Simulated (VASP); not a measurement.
# CdPt (P1) in VASP: further runs

Runs on CdPt. Level: PBEsol. Tasks: single point.

Everything below comes from runs of VASP 6.6.1. Logs are shortened: lines on timing, memory, paths and dates and some standing lists are left out, and cuts for length are marked.

### 1 The cell of the first run

The typed cell holds 8 atoms: a = 5.858 Å, b = 5.858 Å, c = 3.872 Å, α = 90.00°, β = 90.00°, γ = 90.00°.

### 2 Single point, PBEsol

The input, INCAR:

```
ALGO = Fast
EDIFF = 1E-6
ENCUT = 520
GGA = PS
ISIF = 2
ISMEAR = 0
LASPH = T
LCHARG = F
LREAL = F
LWAVE = F
NBANDS = 54
NELM = 60
PREC = Accurate
SIGMA = 0.05
```

The input, KPOINTS:

```
k-points
0
Gamma
  3 3 4
```

The input, POSCAR:

```
CdPt
1.0
    5.8576883785      0.0000000000      0.0000000000
    0.0000000000      5.8576883785      0.0000000000
    0.0000000000      0.0000000000      3.8718958841
Cd Pt
4 4
Direct
    0.4747915594      0.0060616062      0.0003096674
    0.5322493787      0.5057046071     -0.0035003524
    0.9974325404     -0.0063402144     -0.0226165689
    1.0289393376      0.5006396398      0.0075283533
    0.2551190680      0.2537439522      0.5058963512
    0.2518686391      0.7359481627      0.5013755685
    0.7547984314      0.2491895959      0.5181585611
    0.7189602328      0.7576232659      0.4851024036
```

Potentials or basis: VASP PAW PBE potentials, release 64 (Cd, Pt).

Command:

```
$ cat potpaw_PBE.64/Cd/POTCAR potpaw_PBE.64/Pt/POTCAR > POTCAR
$ mpirun -np 1 vasp_std > vasp.out
```

OUTCAR:

```text
EDIFF = 1E-6
   ENCUT = 520
   GGA = PS
   ISIF = 2
   ISMEAR = 0
   LASPH = T
   LREAL = F
   NELM = 60
   PREC = Accurate

 ion  position               nearest neighbor table
   1  0.475  0.006  0.000-   5 2.72   5 2.76   8 2.77   3 2.80   6 2.82   6 2.82   8 2.85   7 2.86
                             2 2.95   2 2.95   7 2.96   3 3.06
   2  0.532  0.506  0.996-   8 2.64   8 2.70   7 2.72   7 2.83   6 2.86   6 2.89   5 2.90   4 2.91
                             1 2.95   4 2.95   5 2.95   1 2.95
   3  0.997  0.994  0.977-   7 2.72   1 2.80   6 2.81   5 2.82   8 2.86   4 2.90   8 2.90   6 2.94
                             7 2.94   5 2.96   4 2.98   1 3.06
   4  0.029  0.501  0.008-   6 2.69   6 2.73   5 2.75   5 2.76   7 2.89   3 2.90   2 2.91   7 2.94
                             2 2.95   3 2.98   8 3.00   8 3.11
   5  0.255  0.254  0.506-   1 2.72   4 2.75   1 2.76   4 2.76   3 2.82   6 2.82   2 2.90   7 2.93
                             7 2.93   2 2.95   3 2.96   6 3.03
   6  0.252  0.736  0.501-   4 2.69   4 2.73   8 2.74   3 2.81   1 2.82   1 2.82   5 2.82   2 2.86
                             2 2.89   3 2.94   5 3.03   8 3.12
   7  0.755  0.249  0.518-   2 2.72   3 2.72   2 2.83   1 2.86   4 2.89   8 2.89   5 2.93   5 2.93
                             3 2.94   4 2.94   1 2.96   8 2.99
   8  0.719  0.758  0.485-   2 2.64   2 2.70   6 2.74   1 2.77   1 2.85   3 2.86   7 2.89   3 2.90
                             7 2.99   4 3.00   4 3.11   6 3.12

  LATTYP: Found a simple tetragonal cell.
 ALAT       =     5.8576883785
 C/A-ratio  =     0.6609938313

  Lattice vectors:

 A1 = (   5.8576883785,   0.0000000000,   0.0000000000)
 A2 = (   0.0000000000,   5.8576883785,   0.0000000000)
 A3 = (   0.0000000000,   0.0000000000,   3.8718958841)

Analysis of symmetry for initial positions (statically):
=====================================================================
 Subroutine PRICEL returns:
 Original cell was already a primitive cell.

 Routine SETGRP: Setting up the symmetry group for a
 simple tetragonal supercell.

 Subroutine GETGRP returns: Found  1 space group operations
 (whereof  1 operations were pure point group operations)
 out of a pool of 16 trial point group operations.

The static configuration has the point symmetry C_1 .

Analysis of symmetry for dynamics (positions and initial velocities):
=====================================================================
 Subroutine PRICEL returns:
 Original cell was already a primitive cell.

 Routine SETGRP: Setting up the symmetry group for a
 simple tetragonal supercell.

 Subroutine GETGRP returns: Found  1 space group operations
 (whereof  1 operations were pure point group operations)
 out of a pool of 16 trial point group operations.

The dynamic configuration has the point symmetry C_1 .

 Subroutine INISYM returns: Found  1 space group operations
 (whereof  1 operations are pure point group operations),
 and found     1 'primitive' translations

----------------------------------------------------------------------------------------

                                     Primitive cell

  volume of cell :     132.8545

  direct lattice vectors                    reciprocal lattice vectors
     5.857688378  0.000000000  0.000000000     0.170715807  0.000000000  0.000000000
     0.000000000  5.857688378  0.000000000     0.000000000  0.170715807  0.000000000
     0.000000000  0.000000000  3.871895884     0.000000000  0.000000000  0.258271408

  length of vectors
     5.857688378  5.857688378  3.871895884     0.170715807  0.170715807  0.258271408

  position of ions in fractional coordinates (direct lattice)
     0.474791559  0.006061606  0.000309667
     0.532249379  0.505704607  0.996499648
     0.997432540  0.993659786  0.977383431
     0.028939338  0.500639640  0.007528353
     0.255119068  0.253743952  0.505896351
     0.251868639  0.735948163  0.501375569
     0.754798431  0.249189596  0.518158561
     0.718960233  0.757623266  0.485102404

  ion indices of the primitive-cell ions
   primitive index   ion index
                 1           1
                 2           2
                 3           3
                 4           4
                 5           5
                 6           6
                 7           7
                 8           8

----------------------------------------------------------------------------------------

 KPOINTS: k-points

Automatic generation of k-mesh.
 Grid dimensions read from file:
 generate k-points for:    3    3    4

 Generating k-lattice:

  Cartesian coordinates                     Fractional coordinates (reciprocal lattice)
     0.056905269  0.000000000  0.000000000     0.333333333  0.000000000  0.000000000
     0.000000000  0.056905269  0.000000000     0.000000000  0.333333333  0.000000000
     0.000000000  0.000000000  0.064567852     0.000000000  0.000000000  0.250000000

  Length of vectors
     0.056905269  0.056905269  0.064567852

  Shift w.r.t. Gamma in fractional coordinates (k-lattice)
     0.000000000  0.000000000  0.000000000

 Subroutine IBZKPT returns following result:
 ===========================================

 Found     19 irreducible k-points:

 Following reciprocal coordinates:
            Coordinates               Weight
  0.000000  0.000000  0.000000      1.000000
  0.333333  0.000000  0.000000      2.000000
  0.000000  0.333333  0.000000      2.000000
  0.333333  0.333333  0.000000      2.000000
 -0.333333  0.333333  0.000000      2.000000
  0.000000  0.000000  0.250000      2.000000
[... 11 lines left out ...]
  0.333333  0.333333  0.500000      2.000000
 -0.333333  0.333333  0.500000      2.000000
   k-points           NKPTS =     19   k-points in BZ     NKDIM =     19   number of bands    NBANDS=     54
   number of dos      NEDOS =    301   number of ions     NIONS =      8
   total plane-waves  NPLWV =  69120
   dimension x,y,z NGX =    48 NGY =   48 NGZ =   30
   dimension x,y,z NGXF=    96 NGYF=   96 NGZF=   60
   ions per type =               4   4
   NGX,Y,Z   is equivalent  to a cutoff of  13.62, 13.62, 12.88 a.u.
   NGXF,Y,Z  is equivalent  to a cutoff of  27.25, 27.25, 25.76 a.u.
 SYSTEM =  unknown system
   PREC   = accura    normal or accurate (medium, high low for compatibility)
   ISTART =      0    job   : 0-new  1-cont  2-samecut
   ICHARG =      2    charge: 1-file 2-atom 10-const
   ISPIN  =      1    spin polarized calculation?
   LNONCOLLINEAR =      F non collinear calculations
   LSORBIT =      F    spin-orbit coupling
   LASPH  =      T    aspherical Exc in radial PAW
   ENCUT  =  520.0 eV  38.22 Ry    6.18 a.u.  10.89 10.89  7.20*2*pi/ulx,y,z
   NELM   =     60;   NELMIN=  2; NELMDL= -5     # of ELM steps
   EDIFF  = 0.1E-05   stopping-criterion for ELM
   LREAL  =      F    real-space projection
   EDIFFG = 0.1E-04   stopping-criterion for IOM
   NSW    =      0    number of steps for IOM
   IBRION =     -1    ionic relax: 0-MD 1-quasi-New 2-CG
   NFREE  =      0    steps in history (QN), initial steepest desc. (CG)
   ISIF   =      2    stress and relaxation
   ISYM   =      2    0-nonsym 1-usesym 2-fastsym
   POTIM  = 0.5000    time-step for ionic-motion
   TEBEG  =    0.0;   TEEND  =   0.0 temperature during run
   PSTRESS=    0.0 pullay stress
   NELECT =      88.0000    total number of electrons
   NUPDOWN=      -1.0000    fix difference up-down
   EMIN   =  10.00;   EMAX   =-10.00  energy-range for DOS
   EFERMI =   0.00;   METHOD = LEGACY
   ISMEAR =     0;   SIGMA  =   0.05  broadening in eV -4-tet -1-fermi 0-gaus
   EFERMI_NEDOS =   21; number of points for ismear=-14 and -15
   IALGO  =     68    algorithm
   IMIX   =      4    mixing-type and parameters
     AMIX     =   0.40;   BMIX     =  1.00
     AMIX_MAG =   1.60;   BMIX_MAG =  1.00
  volume/ion in A,a.u.               =      16.61       112.07
  Fermi-wavevector in a.u.,A,eV,Ry     =   1.427065  2.696761 27.708449  2.036514
  Thomas-Fermi vector in A             =   2.547274
   LORBIT       =      0    0 simple, 1 ext, 2 COOP (PROOUT), +10 PAW based schemes
   GGA     = PS    functional components
   LHFCALC =     F    Hartree Fock is set to
   AEXX    =    0.0000 exact exchange contribution
   IVDW    =     0    specifies the selected vdW correction
   LEPSILON=     F    determine dielectric tensor
   LRPA    =     F    only Hartree local field effects (RPA)
 non-spin polarized calculation
 RMM-DIIS sequential band-by-band and
 Gauss-broadening in eV      SIGMA  =   0.05
  energy-cutoff  :      520.00
  volume of cell :      132.85
 maximum number of plane-waves:      3598
 NGX is ok and might be reduce to    48
   NGX = 21   NGY = 21   NGZ = 15

 number of electron      88.0000001 magnetization

 Free energy of the ion-electron system (eV)
  ---------------------------------------------------
  ext. energy  EPLUGINS =         0.00000000
  ---------------------------------------------------
  free energy    TOTEN  =       -34.79646116 eV

  energy without entropy =      -34.79053686  energy(sigma->0) =      -34.79349901

 E-fermi :   6.8420     XC(G=0): -12.8371

 val. band max:        6.8382709180   @ k =   0.0000   0.0000   0.2500
 cond. band min:       6.8642273298   @ k =  -0.3333   0.0000   0.2500
 fundamental gap:      0.0259564118
 Fermi energy:         6.8419894261

 k-point     1 :       0.0000    0.0000    0.0000
  band No.  band energies     occupation
      1      -3.0719      2.00000
      2      -2.9519      2.00000
      3      -2.8032      2.00000
      4      -2.5934      2.00000
      5      -2.4748      2.00000
      6      -2.4727      2.00000
[... 46 lines left out ...]
     53      15.2683      0.00000
     54      15.3444      0.00000

 k-point     2 :       0.3333    0.0000    0.0000
  band No.  band energies     occupation
      1      -2.7344      2.00000
      2      -2.6988      2.00000
      3      -2.4786      2.00000
      4      -2.4399      2.00000
      5      -2.4019      2.00000
      6      -2.3839      2.00000
[... 46 lines left out ...]
     53      14.6601      0.00000
     54      14.7104      0.00000
[... 910 lines left out ...]
     53      12.9240      0.00000
     54      13.9308      0.00000

 k-point    19 :      -0.3333    0.3333    0.5000
  band No.  band energies     occupation
      1      -2.4696      2.00000
      2      -2.4436      2.00000
      3      -2.3994      2.00000
      4      -2.3458      2.00000
      5      -2.2569      2.00000
      6      -2.2067      2.00000
[... 46 lines left out ...]
     53      12.8461      0.00000
     54      13.9795      0.00000

------------------------ aborting loop because EDIFF is reached ----------------------------------------

  FORCE on cell =-STRESS in cart. coord.  units (eV):
  Direction    XX          YY          ZZ          XY          YZ          ZX
  --------------------------------------------------------------------------------------
  -------------------------------------------------------------------------------------
  Total        2.6353705      2.5650031      3.4171340     -0.1156282      0.0942887      0.4865329
  in kB       31.7816221     30.9330166     41.2094101     -1.3944351      1.1370882      5.8674119
  external PRESSURE =      34.6413496 kB  Pullay stress =       0.0000000 kB

 VOLUME and BASIS-vectors are now :
 -----------------------------------------------------------------------------
  energy-cutoff  :      520.00
  volume of cell :      132.85
      direct lattice vectors                 reciprocal lattice vectors
     5.857688378  0.000000000  0.000000000     0.170715807  0.000000000  0.000000000
     0.000000000  5.857688378  0.000000000     0.000000000  0.170715807  0.000000000
     0.000000000  0.000000000  3.871895884     0.000000000  0.000000000  0.258271408

 POSITION                                       TOTAL-FORCE (eV/Angst)
 -----------------------------------------------------------------------------------
      2.78118      0.03551      0.00120         0.787200      0.062717      0.096249
      3.11775      2.96226      3.85834        -0.704442     -0.619895      0.064097
      5.84265      5.82055      3.78433        -0.462809     -0.078647      0.640632
      0.16952      2.93259      0.02915        -0.958341     -0.170366     -0.048984
      1.49441      1.48635      1.95878        -0.027589     -0.148740     -0.211297
      1.47537      4.31095      1.94127        -0.311362      0.618202     -0.159533
      4.42137      1.45967      2.00626         0.043175     -0.005569     -0.763028
      4.21145      4.43792      1.87827         1.634167      0.342299      0.381864
 -----------------------------------------------------------------------------------
    total drift:                               -0.000271      0.000051     -0.000168

  FREE ENERGIE OF THE ION-ELECTRON SYSTEM (eV)
  ---------------------------------------------------
  free  energy   TOTEN  =       -34.7964611579 eV

  energy  without entropy=      -34.7905368635  energy(sigma->0) =      -34.79349901
```

Run time: 85 s. Hardware: 1 thread of AMD EPYC 9R45 (Zen 5), shared host; peak memory 0.28 GiB.

What came out:

| Quantity | Value |
| --- | --- |
| Free energy | -34.7965 eV |
| Pressure | 3.5 GPa |
| Largest force | 1.713 eV/Å |
| Band gap on the k mesh | zero (bands 44 and 45 overlap by 1.11 eV) |

Forces in eV/Å, atoms in the order of the input:
```
Cd   0.787  0.063  0.096
Cd  -0.704 -0.620  0.064
Cd  -0.463 -0.079  0.641
Cd  -0.958 -0.170 -0.049
Pt  -0.028 -0.149 -0.211
Pt  -0.311  0.618 -0.160
Pt   0.043 -0.006 -0.763
Pt   1.634  0.342  0.382
```

Levels at points of the mesh, in eV from the Fermi level:
| k point | band 40 | band 41 | band 42 | band 43 | band 44 | band 45 | band 46 | band 47 | band 48 | band 49 |
| --- | --- | --- | --- | --- | --- | --- | --- | --- | --- | --- |
| (0.00, 0.00, 0.00) | -1.55 | -1.51 | -1.06 | -0.02 | 0.06 | 0.15 | 0.81 | 0.92 | 1.35 | 4.81 |
| (0.00, 0.00, 0.50) | -1.50 | -1.48 | -1.41 | -1.22 | -1.16 | -1.04 | 0.03 | 2.58 | 2.63 | 3.56 |

Caveat: the k points lie up to 0.41 Å⁻¹ apart, too coarse for converged energies and pressures of a metal; the PAW data sets were made with another functional, which shifts forces and pressure a little; spin-orbit coupling is left out, which moves the levels of the heavy elements.

(Part 1 of 2 ends here.)

The gap in the log of VASP goes by the Fermi energy; the results here count the filled bands.